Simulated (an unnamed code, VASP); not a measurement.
# Cross-check of BAs between VASP and the unnamed code

One calculation is typed for both programs; each brings its own data sets. How far apart do they land? The cell is taken from a series of runs on this material, whose earlier steps may have relaxed, scaled, displaced or heated it; both programs get it as it stands.

Main program and level: unnamed code; plane waves, with VASP 6.6.1 beside it; PBE.

## 1. The starting structure

The structure is tetragonal, space group I-4m2 (No. 119). The conventional cell has a = 3.299 Å, b = 3.299 Å, c = 4.878 Å, α = 90.00°, β = 90.00°, γ = 90.00°. B has 4 As at 2.05 Å nearest. Nearest to As lie 4 B at 2.05 Å. Farther neighbours are not listed.

## 2. VASP: zone-centre phonons, PBE

Second derivatives magnify differences that forces hide, and they need a tight electronic threshold.

Lines of VASP's logs that name or quote its potential files are left out.

File INCAR:

```
SYSTEM = BAs
PREC = Accurate
ENCUT = 500
EDIFF = 1E-08
NELM = 120
ISMEAR = 0
SIGMA = 0.01
LREAL = .FALSE.
ALGO = Normal
GGA = PE
NBANDS = 10
LORBIT = 11
LWAVE = .FALSE.
LCHARG = .FALSE.
ISIF = 2
IBRION = 8
LEPSILON = .TRUE.
LASPH = .TRUE.
GGA_COMPAT = .FALSE.
EFERMI = MIDGAP
KPAR = 2
```

File POSCAR:

```
BAs
1.0
    0.0000000000      2.3325240911      2.4389572537
    2.3325240911      0.0000000000      2.4389572537
    2.3325240911      2.3325240911      0.0000000000
B As
1 1
Direct
    0.0000000000      0.0000000000      0.0000000000
    0.7500000000      0.7500000000      0.7500000000
```

File KPOINTS:

```
Automatic mesh
0
Gamma
12 12 12
0 0 0
```

PAW data sets: B and As (PBE family, release 64).

Launch:

```sh
mpirun -np 2 vasp_std
```

Numbers of over 12 decimals in the logs are rounded to 6 here.

What it wrote:

```text
[banner, memory and clock lines left out]
running    2 mpi-ranks, on    1 nodes
 distrk:  each k-point on    1 cores,    2 groups
 distr:  one band on    1 cores,    1 groups

 POSCAR found type information on POSCAR B As
 POSCAR found :  2 types and       2 ions
 LDA part: xc-table for (Slater+PW92), standard interpolation
 POSCAR, INCAR and KPOINTS ok, starting setup
 FFT: planning ... GRIDC
 FFT: planning ... GRID_SOFT
 FFT: planning ... GRID
 WAVECAR not read
 entering main loop
       N       E                     dE             d eps       ncg     rms          rms(c)
DAV:   1     0.118370638682E+02    0.11837E+02   -0.38107E+03  3260   0.692E+02
DAV:   2    -0.113989969136E+02   -0.23236E+02   -0.22102E+02  4474   0.106E+02
DAV:   3    -0.120454428641E+02   -0.64645E+00   -0.64516E+00  3940   0.172E+01
DAV:   4    -0.120471032598E+02   -0.16604E-02   -0.16603E-02  3872   0.975E-01
DAV:   5    -0.120471057461E+02   -0.24863E-05   -0.24863E-05  3846   0.388E-02    0.512E+00
DAV:   6    -0.114304013944E+02    0.61670E+00   -0.17266E+00  3486   0.584E+00    0.249E+00
DAV:   7    -0.113646450748E+02    0.65756E-01   -0.21564E-01  4014   0.244E+00    0.100E+00
DAV:   8    -0.113574154530E+02    0.72296E-02   -0.21489E-02  3620   0.886E-01    0.105E-01
DAV:   9    -0.113577244429E+02   -0.30899E-03   -0.70996E-04  3778   0.171E-01    0.610E-02
DAV:  10    -0.113578831349E+02   -0.15869E-03   -0.21649E-04  3614   0.953E-02    0.137E-02
DAV:  11    -0.113578878667E+02   -0.47318E-05   -0.50388E-06  4100   0.164E-02    0.118E-02
DAV:  12    -0.113578877440E+02    0.12267E-06   -0.26000E-06  3572   0.948E-03    0.351E-03
DAV:  13    -0.113578877987E+02   -0.54697E-07   -0.79995E-08  3986   0.196E-03    0.118E-03
DAV:  14    -0.113578879099E+02   -0.11116E-06   -0.13920E-08  3536   0.817E-04    0.112E-04
DAV:  15    -0.113578879153E+02   -0.54344E-08   -0.33670E-10  2018   0.146E-04
   1 F= -.11357888E+02 E0= -.11357888E+02  d E =0.000000E+00
 Linear response reoptimize wavefunctions to high precision
DAV:   1    -0.113578879065E+02    0.88107E-08   -0.85532E-11  2260   0.539E-05
DAV:   2    -0.113578879065E+02   -0.96634E-11   -0.24381E-12  1910   0.137E-05
 Linear response G [H, r] |phi>, progress :
  Direction:   1
       N       E                     dE             d eps       ncg     rms
RMM:   1    -0.438123675027E+02   -0.43812E+02   -0.25079E+01  8252   0.457E+01
RMM:   2    -0.347239473034E+02    0.90884E+01   -0.25595E+00  5379   0.108E+01
RMM:   3    -0.347420554916E+02   -0.18108E-01    0.79297E-03  5670   0.872E-01
RMM:   4    -0.347448152167E+02   -0.27597E-02    0.26326E-03  5810   0.944E-02
RMM:   5    -0.347450715863E+02   -0.25637E-03    0.31346E-04  5806   0.109E-02
RMM:   6    -0.347451001092E+02   -0.28523E-04    0.32471E-05  5817   0.154E-03
RMM:   7    -0.347451030217E+02   -0.29125E-05    0.35041E-06  5222   0.304E-04
RMM:   8    -0.347451033243E+02   -0.30256E-06    0.31401E-07  4690   0.156E-04
RMM:   9    -0.347451033154E+02    0.88707E-08    0.22655E-06  4225   0.142E-04
RMM:  10    -0.347451033155E+02   -0.42945E-10    0.73521E-06  3731   0.142E-04
RMM:  11    -0.347451033815E+02   -0.66030E-07    0.16577E-05  3296   0.142E-04
 Linear response G [H, r] |phi>, progress :
  Direction:   2
       N       E                     dE             d eps       ncg     rms
RMM:   1    -0.350803245719E+02   -0.35080E+02    0.23445E+01  8128   0.431E+01
RMM:   2    -0.299475858115E+02    0.51327E+01   -0.18227E+00  5343   0.948E+00
RMM:   3    -0.299670595967E+02   -0.19474E-01    0.74651E-03  5702   0.767E-01
RMM:   4    -0.299694317241E+02   -0.23721E-02    0.21134E-03  5819   0.842E-02
RMM:   5    -0.299696387574E+02   -0.20703E-03    0.26366E-04  5851   0.996E-03
RMM:   6    -0.299696628428E+02   -0.24085E-04    0.26595E-05  5797   0.140E-03
RMM:   7    -0.299696652085E+02   -0.23657E-05    0.23078E-06  5119   0.271E-04
RMM:   8    -0.299696655640E+02   -0.35549E-06    0.41634E-07  4714   0.132E-04
RMM:   9    -0.299696655598E+02    0.42055E-08   -0.27137E-07  4352   0.119E-04
RMM:  10    -0.299696655597E+02    0.93948E-10   -0.73401E-07  3827   0.119E-04
RMM:  11    -0.299696655601E+02   -0.38401E-09   -0.89936E-07  3331   0.119E-04
RMM:  12    -0.299696655610E+02   -0.93573E-09   -0.12755E-06  2766   0.119E-04
 Linear response G [H, r] |phi>, progress :
  Direction:   3
       N       E                     dE             d eps       ncg     rms
RMM:   1    -0.391090748069E+02   -0.39109E+02   -0.86147E+00  8080   0.436E+01
RMM:   2    -0.323403415419E+02    0.67687E+01   -0.21986E+00  5290   0.974E+00
RMM:   3    -0.323434286140E+02   -0.30871E-02   -0.20093E-02  5584   0.793E-01
RMM:   4    -0.323433650210E+02    0.63593E-04   -0.17050E-04  5730   0.858E-02
RMM:   5    -0.323433656893E+02   -0.66833E-06    0.34688E-05  5728   0.998E-03
RMM:   6    -0.323433654362E+02    0.25311E-06    0.41125E-05  5692   0.139E-03
RMM:   7    -0.323433653991E+02    0.37098E-07    0.41619E-05  5009   0.263E-04
[...]
RMM:   3    -0.535440535361E+00   -0.20689E-04   -0.26967E-05  5579   0.232E-02
RMM:   4    -0.535440724080E+00   -0.18872E-06   -0.18047E-07  5612   0.198E-03
RMM:   5    -0.535440725259E+00   -0.11798E-08   -0.14031E-09  5050   0.189E-04
 change of polarisation eV/A/(eV/A) component  2 :     0.404     1.071    -0.326
[...]
change of polarisation eV/A/(eV/A) component  2 :     0.241     1.243     0.020
 dielectric tensor                  component  2 :     1.646     9.475     0.137
 Linear response to external field, progress :
  Direction:   3
       N       E                     dE             d eps       ncg     rms          rms(c)
RMM:   1    -0.687614150026E+00   -0.68761E+00   -0.31699E+00 12636   0.301E+00
RMM:   2    -0.703490399009E+00   -0.15876E-01   -0.71857E-03  9155   0.401E-01    0.127E+00
RMM:   3    -0.694726790839E+00    0.87636E-02   -0.57025E-03  9405   0.451E-01    0.743E-01
RMM:   4    -0.727136210649E+00   -0.32409E-01   -0.83450E-03  9208   0.570E-01    0.815E-02
RMM:   5    -0.732411876800E+00   -0.52757E-02   -0.17679E-04  9450   0.896E-02    0.113E-02
RMM:   6    -0.732678433565E+00   -0.26656E-03   -0.24554E-06  9706   0.115E-02    0.599E-03
RMM:   7    -0.732900718559E+00   -0.22228E-03   -0.19111E-06  9445   0.105E-02    0.496E-04
RMM:   8    -0.732904477070E+00   -0.37585E-05   -0.79932E-09 10040   0.600E-04    0.150E-04
RMM:   9    -0.732903581897E+00    0.89517E-06   -0.57975E-10  9104   0.336E-04    0.315E-05
RMM:  10    -0.732904013500E+00   -0.43160E-06   -0.20510E-09  8519   0.747E-05    0.584E-06
 change of polarisation eV/A/(eV/A) component  3 :     0.475     0.097     1.360
 dielectric tensor                  component  3 :     3.241     0.663    10.270
 Linear response DOF=           4
 Linear response progress:
  Degree of freedom:   1/  4
       N       E                     dE             d eps       ncg     rms          rms(c)
RMM:   1    -0.439933206364E-01   -0.43993E-01    0.19017E-04 22838   0.109E+00
RMM:   2    -0.409917313126E-01    0.30016E-02   -0.10715E-03 14962   0.214E-01    0.988E-02
RMM:   3    -0.410634501618E-01   -0.71719E-04   -0.12912E-04 15886   0.658E-02    0.523E-02
RMM:   4    -0.413664562374E-01   -0.30301E-03   -0.11817E-04 15422   0.627E-02    0.811E-03
RMM:   5    -0.413417281961E-01    0.24728E-04   -0.11554E-06 16445   0.936E-03    0.742E-04
RMM:   6    -0.413395784357E-01    0.21498E-05   -0.18052E-08 16437   0.884E-04    0.331E-04
RMM:   7    -0.413386941284E-01    0.88431E-06   -0.85182E-09 16625   0.418E-04    0.576E-05
RMM:   8    -0.413388620919E-01   -0.16796E-06   -0.48610E-09 16888   0.954E-05    0.169E-05
RMM:   9    -0.413388164339E-01    0.45658E-07   -0.44968E-09 17140   0.314E-05    0.440E-06
RMM:  10    -0.413388197316E-01   -0.32978E-08   -0.42164E-09 16535   0.120E-05    0.508E-07
 first order change of Fermi-energy   0.21332E-04
 force on displaced ion       1 direction 1 : -17.652  -0.000   0.000
 Born effective charge ion    1 direction 1 :  -0.628   0.000   0.000
 Linear response progress:
  Degree of freedom:   2/  4
       N       E                     dE             d eps       ncg     rms          rms(c)
RMM:   1    -0.437781213280E-01   -0.43778E-01    0.58665E-03 13198   0.110E+00
RMM:   2    -0.410712929512E-01    0.27068E-02   -0.10514E-03  8817   0.215E-01    0.103E-01
RMM:   3    -0.411415177832E-01   -0.70225E-04   -0.13976E-04  9156   0.695E-02    0.542E-02
RMM:   4    -0.414602534686E-01   -0.31874E-03   -0.13503E-04  8964   0.666E-02    0.789E-03
RMM:   5    -0.414317048821E-01    0.28549E-04   -0.11521E-06  9523   0.932E-03    0.718E-04
RMM:   6    -0.414300351034E-01    0.16698E-05   -0.92676E-09  9517   0.842E-04    0.349E-04
RMM:   7    -0.414295482792E-01    0.48682E-06   -0.24201E-09  9657   0.363E-04    0.367E-05
RMM:   8    -0.414297058408E-01   -0.15756E-06   -0.32848E-10  9834   0.635E-05    0.142E-05
RMM:   9    -0.414296871426E-01    0.18698E-07   -0.42937E-10  9995   0.301E-05    0.394E-06
RMM:  10    -0.414296892353E-01   -0.20927E-08   -0.12972E-09  9256   0.107E-05    0.141E-06
 first order change of Fermi-energy  -0.36130E+01
 force on displaced ion       1 direction 3 :  -0.000  -0.000 -17.645
 Born effective charge ion    1 direction 3 :   0.000   0.000  -0.567
 Linear response progress:
  Degree of freedom:   3/  4
       N       E                     dE             d eps       ncg     rms          rms(c)
RMM:   1    -0.387646930293E-01   -0.38765E-01    0.27654E-02 23287   0.113E+00
RMM:   2    -0.364460009583E-01    0.23187E-02   -0.87687E-04 15252   0.210E-01    0.936E-02
RMM:   3    -0.363331656135E-01    0.11284E-03   -0.16614E-05 16301   0.286E-02    0.558E-02
RMM:   4    -0.363585491325E-01   -0.25384E-04   -0.23705E-05 15872   0.361E-02    0.354E-03
RMM:   5    -0.363561055786E-01    0.24436E-05   -0.25471E-07 16766   0.353E-03    0.833E-04
RMM:   6    -0.363531448898E-01    0.29607E-05   -0.41907E-08 16510   0.993E-04    0.215E-04
RMM:   7    -0.363513196248E-01    0.18253E-05   -0.20214E-08 16934   0.335E-04    0.374E-05
RMM:   8    -0.363512362816E-01    0.83343E-07   -0.15291E-08 17531   0.396E-05    0.234E-05
RMM:   9    -0.363513280770E-01   -0.91795E-07   -0.16978E-08 17023   0.350E-05    0.222E-06
RMM:  10    -0.363513224116E-01    0.56653E-08   -0.16924E-08 16368   0.675E-06    0.114E-06
 first order change of Fermi-energy  -0.27862E-05
 force on displaced ion       2 direction 1 : -17.652  -0.000  -0.000
 Born effective charge ion    2 direction 1 :   0.622   0.000   0.000
 Linear response progress:
  Degree of freedom:   4/  4
       N       E                     dE             d eps       ncg     rms          rms(c)
RMM:   1    -0.389135833315E-01   -0.38914E-01    0.33130E-02 13269   0.114E+00
RMM:   2    -0.367906675828E-01    0.21229E-02   -0.85627E-04  8882   0.212E-01    0.991E-02
RMM:   3    -0.367031914827E-01    0.87476E-04    0.12423E-06  9478   0.286E-02    0.588E-02
RMM:   4    -0.367724055735E-01   -0.69214E-04   -0.17798E-05  9213   0.356E-02    0.356E-03
RMM:   5    -0.367647743657E-01    0.76312E-05    0.44832E-07  9775   0.330E-03    0.889E-04
RMM:   6    -0.367602039825E-01    0.45704E-05    0.86362E-08  9562   0.100E-03    0.210E-04
RMM:   7    -0.367592585286E-01    0.94545E-06    0.24136E-08  9985   0.232E-04    0.491E-05
RMM:   8    -0.367591882608E-01    0.70268E-07    0.10549E-08 10091   0.362E-05    0.241E-05
RMM:   9    -0.367592609908E-01   -0.72730E-07    0.10711E-08 10024   0.305E-05    0.189E-06
RMM:  10    -0.367592639500E-01   -0.29593E-08    0.10482E-08  9459   0.665E-06    0.903E-07
 first order change of Fermi-energy   0.36136E+01
 force on displaced ion       2 direction 3 :   0.000   0.000 -17.647
 Born effective charge ion    2 direction 3 :   0.000   0.000   0.563
 Born effective charges drift removed
 Linear response finished
```

Hardware: 2 MPI ranks of AMD EPYC 9B14 (Zen 4), shared host.

OUTCAR, selected parts (step 2):

```text
ion  position               nearest neighbor table
   1  0.000  0.000  0.000-   2 2.05   2 2.05   2 2.05   2 2.05
   2  0.750  0.750  0.750-   1 2.05   1 2.05   1 2.05   1 2.05

  LATTYP: Found a body centered tetragonal cell.
 ALAT       =     3.2986872042
 C/A-ratio  =     1.4787441808

 Subroutine GETGRP returns: Found  8 space group operations
 (whereof  8 operations were pure point group operations)

The static configuration has the point symmetry D_2d.

 Found    163 irreducible k-points:

   k-points           NKPTS =    163   k-points in BZ     NKDIM =    163   number of bands    NBANDS=     10

   dimension x,y,z NGX =    28 NGY =   28 NGZ =   24
   dimension x,y,z NGXF=    56 NGYF=   56 NGZF=   48

   ENCUT  =  500.0 eV  36.75 Ry    6.06 a.u.   6.15  6.15  6.01*2*pi/ulx,y,z

   NELECT =       8.0000    total number of electrons

 k-points in reciprocal lattice and weights: Automatic mesh
   0.00000000  0.00000000  0.00000000       0.001
   0.08333333  0.00000000  0.00000000       0.005
   0.16666667 -0.00000000  0.00000000       0.005
   0.25000000 -0.00000000  0.00000000       0.005
   0.33333333 -0.00000000  0.00000000       0.005
   0.41666667 -0.00000000  0.00000000       0.005
   0.50000000 -0.00000000  0.00000000       0.002
   0.08333333  0.08333333  0.00000000       0.001
   0.16666667  0.08333333  0.00000000       0.005
[...]
-0.33333333  0.16666667  0.50000000       0.002
  -0.25000000  0.25000000  0.50000000       0.001

 average (electrostatic) potential at core
       1 -26.4549       2 -48.4975

  Total        1.7975416      1.7975416      0.1316051      0.0000000     -0.0000000     -0.0000000
  in kB      108.5183222    108.5183222      7.9450517      0.0000000     -0.0000000     -0.0000000
  external PRESSURE =      74.9938987 kB  Pullay stress =       0.0000000 kB

  energy-cutoff  :      500.00
  volume of cell :       26.54
      direct lattice vectors                 reciprocal lattice vectors
     0.000000000  2.332524091  2.438957254    -0.214360058  0.214360058  0.205005643
     2.332524091  0.000000000  2.438957254     0.214360058 -0.214360058  0.205005643
     2.332524091  2.332524091  0.000000000     0.214360058  0.214360058 -0.205005643

 POSITION                                       TOTAL-FORCE (eV/Angst)
 -----------------------------------------------------------------------------------
      0.00000      0.00000      0.00000        -0.000000      0.000000     -0.000000
      3.49879      3.49879      3.65844         0.000000     -0.000000      0.000000
 -----------------------------------------------------------------------------------
    total drift:                                0.000000      0.000000     -0.000000

 MACROSCOPIC STATIC DIELECTRIC TENSOR (including local field effects in DFT)
 ------------------------------------------------------
           9.475147     0.000000     0.000000
           0.000000     9.475147     0.000000
           0.000000     0.000000    10.270100
 ------------------------------------------------------

 PIEZOELECTRIC TENSOR (including local field effects)  for field in x, y, z        (C/m^2)
          XX          YY          ZZ          XY          YZ          ZX
  --------------------------------------------------------------------------------
  x    -0.00000     0.00000     0.00000     0.00000    -0.14502     0.00000
  y     0.00000    -0.00000     0.00000     0.00000     0.00000    -0.14502
  z     0.00000     0.00000     0.00000    -0.08889     0.00000     0.00000

 BORN EFFECTIVE CHARGES (including local field effects) (in |e|, cummulative output)
 ---------------------------------------------------------------------------------
 ion    1
    1    -0.62414     0.00000     0.00000
    2     0.00000    -0.62414     0.00000
    3     0.00000     0.00000    -0.56509
 ion    2
    1     0.62414     0.00000     0.00000
    2     0.00000     0.62414     0.00000
    3     0.00000     0.00000     0.56509

 Eigenvectors and eigenvalues of the dynamical matrix
 ----------------------------------------------------

   1 f  =   21.369072 THz   134.265837 2PiTHz  712.795506 cm-1    88.375340 meV
             X         Y         Z           dx          dy          dz
      0.000000  0.000000  0.000000     0.934828   -0.000000    0.000000
      3.498786  3.498786  3.658436    -0.355102    0.000000    0.000000

   2 f  =   21.369072 THz   134.265837 2PiTHz  712.795506 cm-1    88.375340 meV
             X         Y         Z           dx          dy          dz
      0.000000  0.000000  0.000000     0.000000    0.934828   -0.000000
      3.498786  3.498786  3.658436     0.000000   -0.355102    0.000000

   3 f  =   21.364823 THz   134.239143 2PiTHz  712.653791 cm-1    88.357769 meV
             X         Y         Z           dx          dy          dz
      0.000000  0.000000  0.000000    -0.000000    0.000000    0.934818
      3.498786  3.498786  3.658436    -0.000000    0.000000   -0.355126

   4 f/i=    0.000107 THz     0.000675 2PiTHz    0.003582 cm-1     0.000444 meV
             X         Y         Z           dx          dy          dz
      0.000000  0.000000  0.000000    -0.347581   -0.072698   -0.000000
      3.498786  3.498786  3.658436    -0.915028   -0.191381   -0.000000

   5 f/i=    0.000107 THz     0.000675 2PiTHz    0.003582 cm-1     0.000444 meV
             X         Y         Z           dx          dy          dz
      0.000000  0.000000  0.000000     0.072698   -0.347581   -0.000000
      3.498786  3.498786  3.658436     0.191381   -0.915028   -0.000000

   6 f/i=    0.000441 THz     0.002774 2PiTHz    0.014724 cm-1     0.001826 meV
             X         Y         Z           dx          dy          dz
      0.000000  0.000000  0.000000     0.000000   -0.000000    0.355126
      3.498786  3.498786  3.658436     0.000000   -0.000000    0.934818

 MACROSCOPIC STATIC DIELECTRIC TENSOR IONIC CONTRIBUTION
 ------------------------------------------------------
           0.150472     0.000000     0.000000
           0.000000     0.150472     0.000000
           0.000000     0.000000     0.123389
 ------------------------------------------------------

 ELASTIC MODULI CONTR FROM IONIC RELAXATION (kBar)
 Direction    XX          YY          ZZ          XY          YZ          ZX
 --------------------------------------------------------------------------------
 XX           0.0000      0.0000      0.0000      0.0000      0.0000      0.0000
 YY           0.0000      0.0000      0.0000      0.0000      0.0000      0.0000
 ZZ           0.0000      0.0000      0.0000      0.0000      0.0000      0.0000
 XY           0.0000      0.0000      0.0000   -231.9383      0.0000      0.0000
 YZ           0.0000      0.0000      0.0000      0.0000   -255.2344      0.0000
 ZX           0.0000      0.0000      0.0000      0.0000      0.0000   -249.2701
 --------------------------------------------------------------------------------

 PIEZOELECTRIC TENSOR IONIC CONTR  for field in x, y, z        (C/m^2)
          XX          YY          ZZ          XY          YZ          ZX
  --------------------------------------------------------------------------------
  x     0.00000     0.00000     0.00000     0.00000     0.18440     0.00000
  y     0.00000     0.00000     0.00000     0.00000     0.00000     0.18224
  z     0.00000     0.00000     0.00000     0.15918     0.00000     0.00000
```

[end of part 1 of 2]

[Lines on the potential files, build, host, timing and source positions are cut from VASP's logs without a mark.]

[Logs are printed without paths, hosts, clocks, repeated set-up lines and the standing remarks that a program may print on its own settings, such as how far it seeks lower states.]

[Hosts, paths, dates, database ids (printed as entryN), source tags and the programs' standing remarks are cut or masked in the printed files.]

[VASP runs that did not converge can be left out without a line of their own.]
